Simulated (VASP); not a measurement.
# Sr2SeS (R-3m) in VASP: notebook

The runs below take Sr2SeS through single point, with PBEsol.

All numbers are computed with VASP 6.6.1; they aren't measurements. Logs are shortened: lines on timing, memory, paths and dates and some standing lists are left out, and cuts for length are marked.

## 1. The cell of the first run

Symmetry: R-3m, No. 166, trigonal system. Conventional cell: a = 4.182 Å, b = 4.182 Å, c = 21.367 Å, α = 90.00°, β = 90.00°, γ = 120.00°. Within 3.9 Å of Sr (site symmetry 3m) lie 3 S at 2.96 Å and 3 Se at 3.04 Å. Within 4.0 Å of Se (site symmetry -3m) lie 6 Sr at 3.04 Å. S (site symmetry -3m) has 6 Sr at 2.96 Å within 3.9 Å.

## 2. Single point, PBEsol (strain -0.040 along x and y, +0.000 along z)

INCAR

```
SYSTEM = Sr2SeS
  ALGO = Normal
  EDIFF = 1E-6
  ENCUT = 520
  GGA = PS
  ISIF = 2
  ISMEAR = 0
  LASPH = .True.
  LCHARG = .True.
  LELF = .True.
  LREAL = .False.
  LVHAR = .True.
  LWAVE = .False.
  NBANDS = 24
  NELM = 60
  PREC = Accurate
  SIGMA = 0.05
```

KPOINTS

```
k-points
0
Gamma
  9 9 9
  0 0 0
```

POSCAR

```
Sr2SeS
1.0
    2.0910267543      1.2072548595      7.1221724763
   -2.0910267543      1.2072548595      7.1221724763
    0.0000000000     -2.4145097190      7.1221724763
Sr Se S
2 1 1
Direct
    0.2471840700      0.2471840700      0.2471840700
    0.7528159300      0.7528159300      0.7528159300
    0.0000000000      0.0000000000      0.0000000000
    0.5000000000      0.5000000000      0.5000000000
```

Potentials or basis: VASP PAW PBE potentials, release 64 (Sr_sv, Se, S).

Started as:

```
cat potpaw_PBE.64/Sr_sv/POTCAR potpaw_PBE.64/Se/POTCAR potpaw_PBE.64/S/POTCAR > POTCAR
mpirun -np 1 vasp_std > vasp.out
```

OUTCAR:

```text
SYSTEM = Sr2SeS
   EDIFF = 1E-6
   ENCUT = 520
   GGA = PS
   ISIF = 2
   ISMEAR = 0
   LASPH = .True.
   LREAL = .False.
   NELM = 60
   PREC = Accurate

 ion  position               nearest neighbor table
   1  0.247  0.247  0.247-   4 2.96   4 2.96   4 2.96   3 3.04   3 3.04   3 3.04   2 4.20   2 4.20
                             2 4.20   2 4.40   2 4.40   2 4.40
   2  0.753  0.753  0.753-   4 2.96   4 2.96   4 2.96   3 3.04   3 3.04   3 3.04   1 4.20   1 4.20
                             1 4.20   1 4.40   1 4.40   1 4.40
   3  0.000  0.000  0.000-   2 3.04   2 3.04   1 3.04   1 3.04   2 3.04   1 3.04
   4  0.500  0.500  0.500-   1 2.96   1 2.96   2 2.96   2 2.96   1 2.96   2 2.96

  LATTYP: Found a trigonal (rhomboedric) cell.
 ALAT       =     7.5203190069
 COS(alpha) =     0.8453760912

  Lattice vectors:

 A1 = (   2.0910267543,   1.2072548595,   7.1221724763)
 A2 = (  -2.0910267543,   1.2072548595,   7.1221724763)
 A3 = (   0.0000000000,  -2.4145097190,   7.1221724763)

Analysis of symmetry for initial positions (statically):
=====================================================================
 Subroutine PRICEL returns:
 Original cell was already a primitive cell.

 Routine SETGRP: Setting up the symmetry group for a
 trigonal (rhombohedral) supercell.

 Subroutine GETGRP returns: Found 12 space group operations
 (whereof 12 operations were pure point group operations)
 out of a pool of 12 trial point group operations.

The static configuration has the point symmetry D_3d.

Analysis of symmetry for dynamics (positions and initial velocities):
=====================================================================
 Subroutine PRICEL returns:
 Original cell was already a primitive cell.

 Routine SETGRP: Setting up the symmetry group for a
 trigonal (rhombohedral) supercell.

 Subroutine GETGRP returns: Found 12 space group operations
 (whereof 12 operations were pure point group operations)
 out of a pool of 12 trial point group operations.

The dynamic configuration has the point symmetry D_3d.

 Subroutine INISYM returns: Found 12 space group operations
 (whereof 12 operations are pure point group operations),
 and found     1 'primitive' translations

----------------------------------------------------------------------------------------

                                     Primitive cell

  volume of cell :     107.8754

  direct lattice vectors                    reciprocal lattice vectors
     2.091026754  1.207254860  7.122172476     0.239116979  0.138054252  0.046802199
    -2.091026754  1.207254860  7.122172476    -0.239116979  0.138054252  0.046802199
     0.000000000 -2.414509719  7.122172476     0.000000000 -0.276108504  0.046802199

  length of vectors
     7.520319007  7.520319007  7.520319007     0.280047053  0.280047053  0.280047053

  position of ions in fractional coordinates (direct lattice)
     0.247184070  0.247184070  0.247184070
     0.752815930  0.752815930  0.752815930
     0.000000000  0.000000000  0.000000000
     0.500000000  0.500000000  0.500000000

  ion indices of the primitive-cell ions
   primitive index   ion index
                 1           1
                 2           2
                 3           3
                 4           4

----------------------------------------------------------------------------------------

 KPOINTS: k-points

Automatic generation of k-mesh.
 Grid dimensions read from file:
 generate k-points for:    9    9    9

 Generating k-lattice:

  Cartesian coordinates                     Fractional coordinates (reciprocal lattice)
     0.026568553  0.015339361  0.005200244     0.111111111  0.000000000  0.000000000
    -0.026568553  0.015339361  0.005200244     0.000000000  0.111111111  0.000000000
     0.000000000 -0.030678723  0.005200244     0.000000000  0.000000000  0.111111111

  Length of vectors
     0.031116339  0.031116339  0.031116339

  Shift w.r.t. Gamma in fractional coordinates (k-lattice)
     0.000000000  0.000000000  0.000000000

 Subroutine IBZKPT returns following result:
 ===========================================

 Found     85 irreducible k-points:

 Following reciprocal coordinates:
            Coordinates               Weight
  0.000000  0.000000  0.000000      1.000000
  0.111111  0.000000 -0.000000      6.000000
  0.222222  0.000000  0.000000      6.000000
  0.333333  0.000000  0.000000      6.000000
  0.444444  0.000000  0.000000      6.000000
  0.111111  0.111111 -0.000000      6.000000
[... 16 lines left out ...]
 -0.333333  0.333333  0.000000      6.000000
  0.444444  0.444444  0.000000      6.000000
 [... further k-points ...]
   k-points           NKPTS =     85   k-points in BZ     NKDIM =     85   number of bands    NBANDS=     24
   number of dos      NEDOS =    301   number of ions     NIONS =      4
   total plane-waves  NPLWV = 175616
   dimension x,y,z NGX =    56 NGY =   56 NGZ =   56
   dimension x,y,z NGXF=   112 NGYF=  112 NGZF=  112
   ions per type =               2   1   1
   NGX,Y,Z   is equivalent  to a cutoff of  12.38, 12.38, 12.38 a.u.
   NGXF,Y,Z  is equivalent  to a cutoff of  24.76, 24.76, 24.76 a.u.
 SYSTEM =  Sr2SeS
   PREC   = accura    normal or accurate (medium, high low for compatibility)
   ISTART =      0    job   : 0-new  1-cont  2-samecut
   ICHARG =      2    charge: 1-file 2-atom 10-const
   ISPIN  =      1    spin polarized calculation?
   LNONCOLLINEAR =      F non collinear calculations
   LSORBIT =      F    spin-orbit coupling
   LASPH  =      T    aspherical Exc in radial PAW
   ENCUT  =  520.0 eV  38.22 Ry    6.18 a.u.  13.98 13.98 13.98*2*pi/ulx,y,z
   NELM   =     60;   NELMIN=  2; NELMDL= -5     # of ELM steps
   EDIFF  = 0.1E-05   stopping-criterion for ELM
   LREAL  =      F    real-space projection
[... 7 lines left out ...]
   TEBEG  =    0.0;   TEEND  =   0.0 temperature during run
   PSTRESS=    0.0 pullay stress
   NELECT =      32.0000    total number of electrons
   NUPDOWN=      -1.0000    fix difference up-down
   EMIN   =  10.00;   EMAX   =-10.00  energy-range for DOS
   EFERMI =   0.00;   METHOD = LEGACY
   ISMEAR =     0;   SIGMA  =   0.05  broadening in eV -4-tet -1-fermi 0-gaus
   EFERMI_NEDOS =   21; number of points for ismear=-14 and -15
   IALGO  =     38    algorithm
   IMIX   =      4    mixing-type and parameters
     AMIX     =   0.40;   BMIX     =  1.00
     AMIX_MAG =   1.60;   BMIX_MAG =  1.00
  volume/ion in A,a.u.               =      26.97       181.99
  Fermi-wavevector in a.u.,A,eV,Ry     =   1.091819  2.063239 16.219086  1.192069
  Thomas-Fermi vector in A             =   2.228072
   LORBIT       =      0    0 simple, 1 ext, 2 COOP (PROOUT), +10 PAW based schemes
   GGA     = PS    functional components
   LHFCALC =     F    Hartree Fock is set to
   AEXX    =    0.0000 exact exchange contribution
   IVDW    =     0    specifies the selected vdW correction
   LEPSILON=     F    determine dielectric tensor
   LRPA    =     F    only Hartree local field effects (RPA)
 non-spin polarized calculation
 Gauss-broadening in eV      SIGMA  =   0.05
  energy-cutoff  :      520.00
  volume of cell :      107.88
 maximum number of plane-waves:      2942
   NGX = 27   NGY = 27   NGZ = 27

 number of electron      31.9999999 magnetization

 Free energy of the ion-electron system (eV)
  ---------------------------------------------------
  ext. energy  EPLUGINS =         0.00000000
  ---------------------------------------------------
  free energy    TOTEN  =       -20.34207317 eV

  energy without entropy =      -20.34207317  energy(sigma->0) =      -20.34207317

 E-fermi :   2.4801     XC(G=0):  -9.3390

 val. band max:        2.2013186595   @ k =   0.0000   0.0000   0.0000
 cond. band min:       4.1244682151   @ k =  -0.4444  -0.4444   0.1111
 fundamental gap:      1.9231495557
 Fermi energy:         2.4801425661

 k-point     1 :       0.0000    0.0000    0.0000
  band No.  band energies     occupation
      1     -31.3765      2.00000
      2     -31.3580      2.00000
      3     -13.8296      2.00000
      4     -13.3909      2.00000
      5     -13.3909      2.00000
      6     -13.3757      2.00000
[... 16 lines left out ...]
     23       7.1870      0.00000
     24       8.2668      0.00000

 k-point     2 :       0.1111    0.0000   -0.0000
  band No.  band energies     occupation
      1     -31.3740      2.00000
      2     -31.3567      2.00000
      3     -13.8000      2.00000
      4     -13.4261      2.00000
      5     -13.4229      2.00000
      6     -13.3979      2.00000
[... 16 lines left out ...]
     23       7.7130      0.00000
     24       7.9887      0.00000

 k-point     3 :       0.2222    0.0000    0.0000
  band No.  band energies     occupation
      1     -31.3676      2.00000
      2     -31.3536      2.00000
      3     -13.7244      2.00000
      4     -13.5458      2.00000
      5     -13.5051      2.00000
      6     -13.4154      2.00000
[... 16 lines left out ...]
     23       7.8294      0.00000
     24       8.5960      0.00000

 k-point     4 :       0.3333    0.0000    0.0000
  band No.  band energies     occupation
      1     -31.3597      2.00000
      2     -31.3505      2.00000
      3     -13.6753      2.00000
      4     -13.6457      2.00000
      5     -13.5717      2.00000
      6     -13.4349      2.00000
[... 16 lines left out ...]
     23       8.6287      0.00000
     24       8.8203      0.00000

 k-point     5 :       0.4444    0.0000    0.0000
  band No.  band energies     occupation
      1     -31.3533      2.00000
      2     -31.3498      2.00000
      3     -13.7281      2.00000
      4     -13.6987      2.00000
      5     -13.5106      2.00000
      6     -13.4474      2.00000
[... 451 lines left out ...]
 k-point    22 :      -0.4444    0.3333    0.0000
  band No.  band energies     occupation
      1     -31.3517      2.00000
      2     -31.3483      2.00000
      3     -13.7583      2.00000
      4     -13.6272      2.00000
      5     -13.5694      2.00000
      6     -13.4806      2.00000
[... 16 lines left out ...]
     23       9.3051      0.00000
     24       9.3511      0.00000

 k-point    23 :      -0.3333    0.3333    0.0000
  band No.  band energies     occupation
      1     -31.3490      2.00000
      2     -31.3490      2.00000
      3     -13.6850      2.00000
      4     -13.6672      2.00000
      5     -13.5756      2.00000
      6     -13.5401      2.00000
[... 16 lines left out ...]
     23       9.1416      0.00000
     24       9.4262      0.00000

 k-point    24 :       0.4444    0.4444    0.0000
  band No.  band energies     occupation
      1     -31.3546      2.00000
      2     -31.3485      2.00000
      3     -13.8326      2.00000
      4     -13.6508      2.00000
      5     -13.4919      2.00000
      6     -13.4754      2.00000
[... 16 lines left out ...]
     23       8.9274      0.00000
     24       9.6049      0.00000

 [... further k-points ...]
[... 5 lines left out ...]
  --------------------------------------------------------------------------------------
  -------------------------------------------------------------------------------------
  Total        2.1297826      2.1297826      0.7491418      0.0000000      0.0000000      0.0000000
  in kB       31.6317756     31.6317756     11.1263393      0.0000000      0.0000000      0.0000000
  external PRESSURE =      24.7966302 kB  Pullay stress =       0.0000000 kB

 VOLUME and BASIS-vectors are now :
 -----------------------------------------------------------------------------
  energy-cutoff  :      520.00
  volume of cell :      107.88
      direct lattice vectors                 reciprocal lattice vectors
     2.091026754  1.207254860  7.122172476     0.239116979  0.138054252  0.046802199
    -2.091026754  1.207254860  7.122172476    -0.239116979  0.138054252  0.046802199
     0.000000000 -2.414509719  7.122172476     0.000000000 -0.276108504  0.046802199

 POSITION                                       TOTAL-FORCE (eV/Angst)
 -----------------------------------------------------------------------------------
      0.00000      0.00000      5.28146        -0.000000      0.000000     -0.008956
      0.00000      0.00000     16.08505        -0.000000      0.000000      0.008956
      0.00000      0.00000      0.00000        -0.000000      0.000000      0.000000
      0.00000      0.00000     10.68326         0.000000     -0.000000      0.000000
 -----------------------------------------------------------------------------------
    total drift:                               -0.000000     -0.000000      0.000000

  FREE ENERGIE OF THE ION-ELECTRON SYSTEM (eV)
  ---------------------------------------------------
  free  energy   TOTEN  =       -20.3420731655 eV

  energy  without entropy=      -20.3420731655  energy(sigma->0) =      -20.34207317
```

Wall time 5.9 min (1 thread of Intel Xeon 6975P-C (Granite Rapids), shared host); peak memory 0.56 GiB.

Results:

```yaml
Free_energy: -20.3421 eV
Pressure: 2.5 GPa
Largest_force: 0.009 eV/Å
Band_gap_on_the_k_mesh: 1.92 eV (least direct gap 2.46 eV)
```

Forces on the atoms (eV/Å):
```
Sr   0.000  0.000 -0.009
Sr   0.000  0.000  0.009
Se   0.000  0.000  0.000
S    0.000  0.000  0.000
```

Stress tensor (GPa, compression positive):
```
3.16 0.00 0.00
0.00 3.16 0.00
0.00 0.00 1.11
```

Levels at points of the mesh, in eV from the valence-band top:
```csv
k point,band 13,band 14,band 15,band 16,band 17,band 18,band 19,band 20
"(0.00, 0.00, 0.00)",-1.33,-0.27,0.00,0.00,3.22,3.79,4.05,4.05
```

Caveat: the cell differs from its parent crystal (strain -0.040 along x and y, +0.000 along z); the PAW data sets were made with another functional, which shifts forces and pressure a little.

## 3. Single point, PBEsol (strain +0.000 along x and y, -0.040 along z)

INCAR

```
ALGO = Normal
EDIFF = 1E-6
ENCUT = 520
GGA = PS
ISIF = 2
ISMEAR = 0
LASPH = T
LCHARG = T
LELF = T
LREAL = F
LVHAR = T
LWAVE = F
NBANDS = 24
NELM = 60
PREC = Accurate
SIGMA = 0.05
```

KPOINTS

```
k-points
0
Gamma
  9 9 9
```

POSCAR

```
Sr2SeS
1.0
    2.1781528691      1.2575571453      6.8372855772
   -2.1781528691      1.2575571453      6.8372855772
    0.0000000000     -2.5151142906      6.8372855772
Sr Se S
2 1 1
Direct
    0.2471840700      0.2471840700      0.2471840700
    0.7528159300      0.7528159300      0.7528159300
    0.0000000000      0.0000000000      0.0000000000
    0.5000000000      0.5000000000      0.5000000000
```

Potentials or basis: VASP PAW PBE potentials, release 64 (Sr_sv, Se, S).

Started as:

```
cat potpaw_PBE.64/Sr_sv/POTCAR potpaw_PBE.64/Se/POTCAR potpaw_PBE.64/S/POTCAR > POTCAR
mpirun -np 1 vasp_std > vasp.out
```

Run time: 6.2 min. Hardware: 1 thread of Intel Xeon 6975P-C (Granite Rapids), shared host; peak memory 0.55 GiB.

The run converged. Its results:

```yaml
Free_energy: -20.3811 eV
Pressure: 0.2 GPa
Largest_force: 0.020 eV/Å
Band_gap_on_the_k_mesh: 2.07 eV (least direct gap 2.63 eV)
```

Forces in eV/Å, atoms in the order of the input:
```
Sr   0.000  0.000 -0.020
Sr   0.000  0.000  0.020
Se   0.000  0.000  0.000
S    0.000  0.000  0.000
```

Stress tensor (GPa, compression positive):
```
-0.36  0.00  0.00
 0.00 -0.36  0.00
 0.00  0.00  1.43
```

Levels at points of the mesh, in eV from the valence-band top:
| k point | band 13 | band 14 | band 15 | band 16 | band 17 | band 18 | band 19 | band 20 |
| --- | --- | --- | --- | --- | --- | --- | --- | --- |
| (0.00, 0.00, 0.00) | -1.43 | -0.09 | -0.09 | 0.00 | 3.13 | 3.87 | 3.87 | 4.28 |

Caveat: the cell differs from its parent crystal (strain +0.000 along x and y, -0.040 along z); the PAW data sets were made with another functional, which shifts forces and pressure a little. A k mesh can miss the band edges.

## 4. Single point, PBEsol (strain -0.040 along x and y, +0.080 along z)

INCAR

```
SYSTEM = Sr2SeS
ALGO = Normal ; EDIFF = 1E-7
ENCUT = 520 ; GGA = PS
ISIF = 2 ; ISMEAR = 0
LASPH = .TRUE. ; LCHARG = .FALSE.
LREAL = .FALSE. ; LWAVE = .FALSE.
NBANDS = 24 ; NELM = 100
PREC = Accurate ; SIGMA = 0.05
```

KPOINTS

```
k-points
0
G
  9 9 9
  0 0 0
```

POSCAR

```
Sr2SeS
1.0
    2.0910267543      1.2072548595      7.6919462744
   -2.0910267543      1.2072548595      7.6919462744
    0.0000000000     -2.4145097190      7.6919462744
Sr Se S
2 1 1
Direct
    0.2471840700      0.2471840700      0.2471840700
    0.7528159300      0.7528159300      0.7528159300
    0.0000000000      0.0000000000      0.0000000000
    0.5000000000      0.5000000000      0.5000000000
```

Started as:

```
cat potpaw_PBE.64/Sr_sv/POTCAR potpaw_PBE.64/Se/POTCAR potpaw_PBE.64/S/POTCAR > POTCAR
mpirun -np 1 vasp_std > vasp.out
```

It took 7.8 min on 1 thread of Intel Xeon 6975P-C (Granite Rapids), shared host; peak memory 0.62 GiB.

The run converged. Its results:

| Item | Value |
| --- | --- |
| Free energy | -20.2028 eV |
| Pressure | -1.6 GPa |
| Largest force | 0.017 eV/Å |
| Band gap on the k mesh | 1.87 eV (least direct gap 2.32 eV) |

Forces in eV/Å, atoms in the order of the input:
```
Sr   0.000  0.000  0.017
Sr   0.000  0.000 -0.017
Se   0.000  0.000  0.000
S    0.000  0.000  0.000
```

Stress tensor (GPa, compression positive):
```
 0.62  0.00  0.00
 0.00  0.62  0.00
 0.00  0.00 -6.10
```

Levels at points of the mesh, in eV from the valence-band top:
| k point | band 13 | band 14 | band 15 | band 16 | band 17 | band 18 | band 19 | band 20 |
| --- | --- | --- | --- | --- | --- | --- | --- | --- |
| (0.00, 0.00, 0.00) | -1.12 | -0.66 | 0.00 | 0.00 | 2.32 | 3.58 | 4.02 | 4.02 |

Caveat: the cell differs from its parent crystal (strain -0.040 along x and y, +0.080 along z); the stress differs along the axes, from -6 to 1 GPa; the PAW data sets were made with another functional, which shifts forces and pressure a little.

## 5. Single point, PBEsol (strain +0.040 along x and y, -0.080 along z)

INCAR

```
SYSTEM = Sr2SeS
  ALGO = Normal
  EDIFF = 1E-6
  ENCUT = 520
  GGA = PS
  ISIF = 2
  ISMEAR = 0
  LASPH = .True.
  LCHARG = .False.
  LREAL = .False.
  LWAVE = .False.
  NBANDS = 24
  NELM = 80
  PREC = Accurate
  SIGMA = 0.05
```

KPOINTS

```
k-points
0
Gamma
  9 9 9
  0 0 0
```

POSCAR

```
Sr2SeS
1.0
    2.2652789839      1.3078594311      6.5523986782
   -2.2652789839      1.3078594311      6.5523986782
    0.0000000000     -2.6157188622      6.5523986782
Sr Se S
2 1 1
Direct
    0.2471840700      0.2471840700      0.2471840700
    0.7528159300      0.7528159300      0.7528159300
    0.0000000000      0.0000000000      0.0000000000
    0.5000000000      0.5000000000      0.5000000000
```

Started as:

```
cat potpaw_PBE.64/Sr_sv/POTCAR potpaw_PBE.64/Se/POTCAR potpaw_PBE.64/S/POTCAR > POTCAR
mpirun -np 1 vasp_std > vasp.out
```

Wall time 5.5 min (1 thread of Intel Xeon 6975P-C (Granite Rapids), shared host); peak memory 0.56 GiB.

It converged, with:

```
Free energy            : -20.2358 eV
Pressure               : -1.6 GPa
Largest force          : 0.030 eV/Å
Band gap on the k mesh : 1.94 eV (least direct gap 2.52 eV)
```

Forces in eV/Å, atoms in the order of the input:
```
Sr   0.000  0.000 -0.030
Sr   0.000  0.000  0.030
Se   0.000  0.000  0.000
S    0.000  0.000  0.000
```

Stress tensor (GPa, compression positive):
```
-3.16  0.00  0.00
 0.00 -3.16  0.00
 0.00  0.00  1.41
```

Levels at points of the mesh, in eV from the valence-band top:
| k point | band 12 | band 13 | band 14 | band 15 | band 16 | band 17 | band 18 | band 19 | band 20 | band 21 |
| --- | --- | --- | --- | --- | --- | --- | --- | --- | --- | --- |
| (0.00, 0.00, 0.00) | -1.74 | -1.74 | -0.37 | -0.37 | 0.00 | 2.64 | 3.42 | 3.42 | 4.36 | 4.79 |

Caveat: the cell differs from its parent crystal (strain +0.040 along x and y, -0.080 along z); the PAW data sets were made with another functional, which shifts forces and pressure a little.

## 6. The runs side by side

| cell | gap on the mesh (eV) | pressure (GPa) | largest force (eV/Å) |
| --- | --- | --- | --- |
| a = 7.520 Å, angles 32.3°, 4 atoms | 1.92 | 2.5 | 0.01 |
| a = 7.285 Å, angles 34.8°, 4 atoms | 2.07 | 0.2 | 0.02 |
| a = 8.062 Å, angles 30.1°, 4 atoms | 1.87 | -1.6 | 0.02 |
| a = 7.055 Å, angles 37.5°, 4 atoms | 1.94 | -1.6 | 0.03 |

Alike in all rows: task single point; level PBEsol; potentials or basis VASP PAW PBE potentials, release 64 (Sr_sv, Se, S); no spin polarisation; k mesh 9 × 9 × 9; cutoff (eV) 520; smearing gaussian 0.05 eV.

Caveats: the PAW data sets were made with another functional, which shifts forces and pressure a little; the stress differs along the axes, from -6 to 1 GPa (at least some runs).

Absolute energies hang on the potentials; compare differences alone.
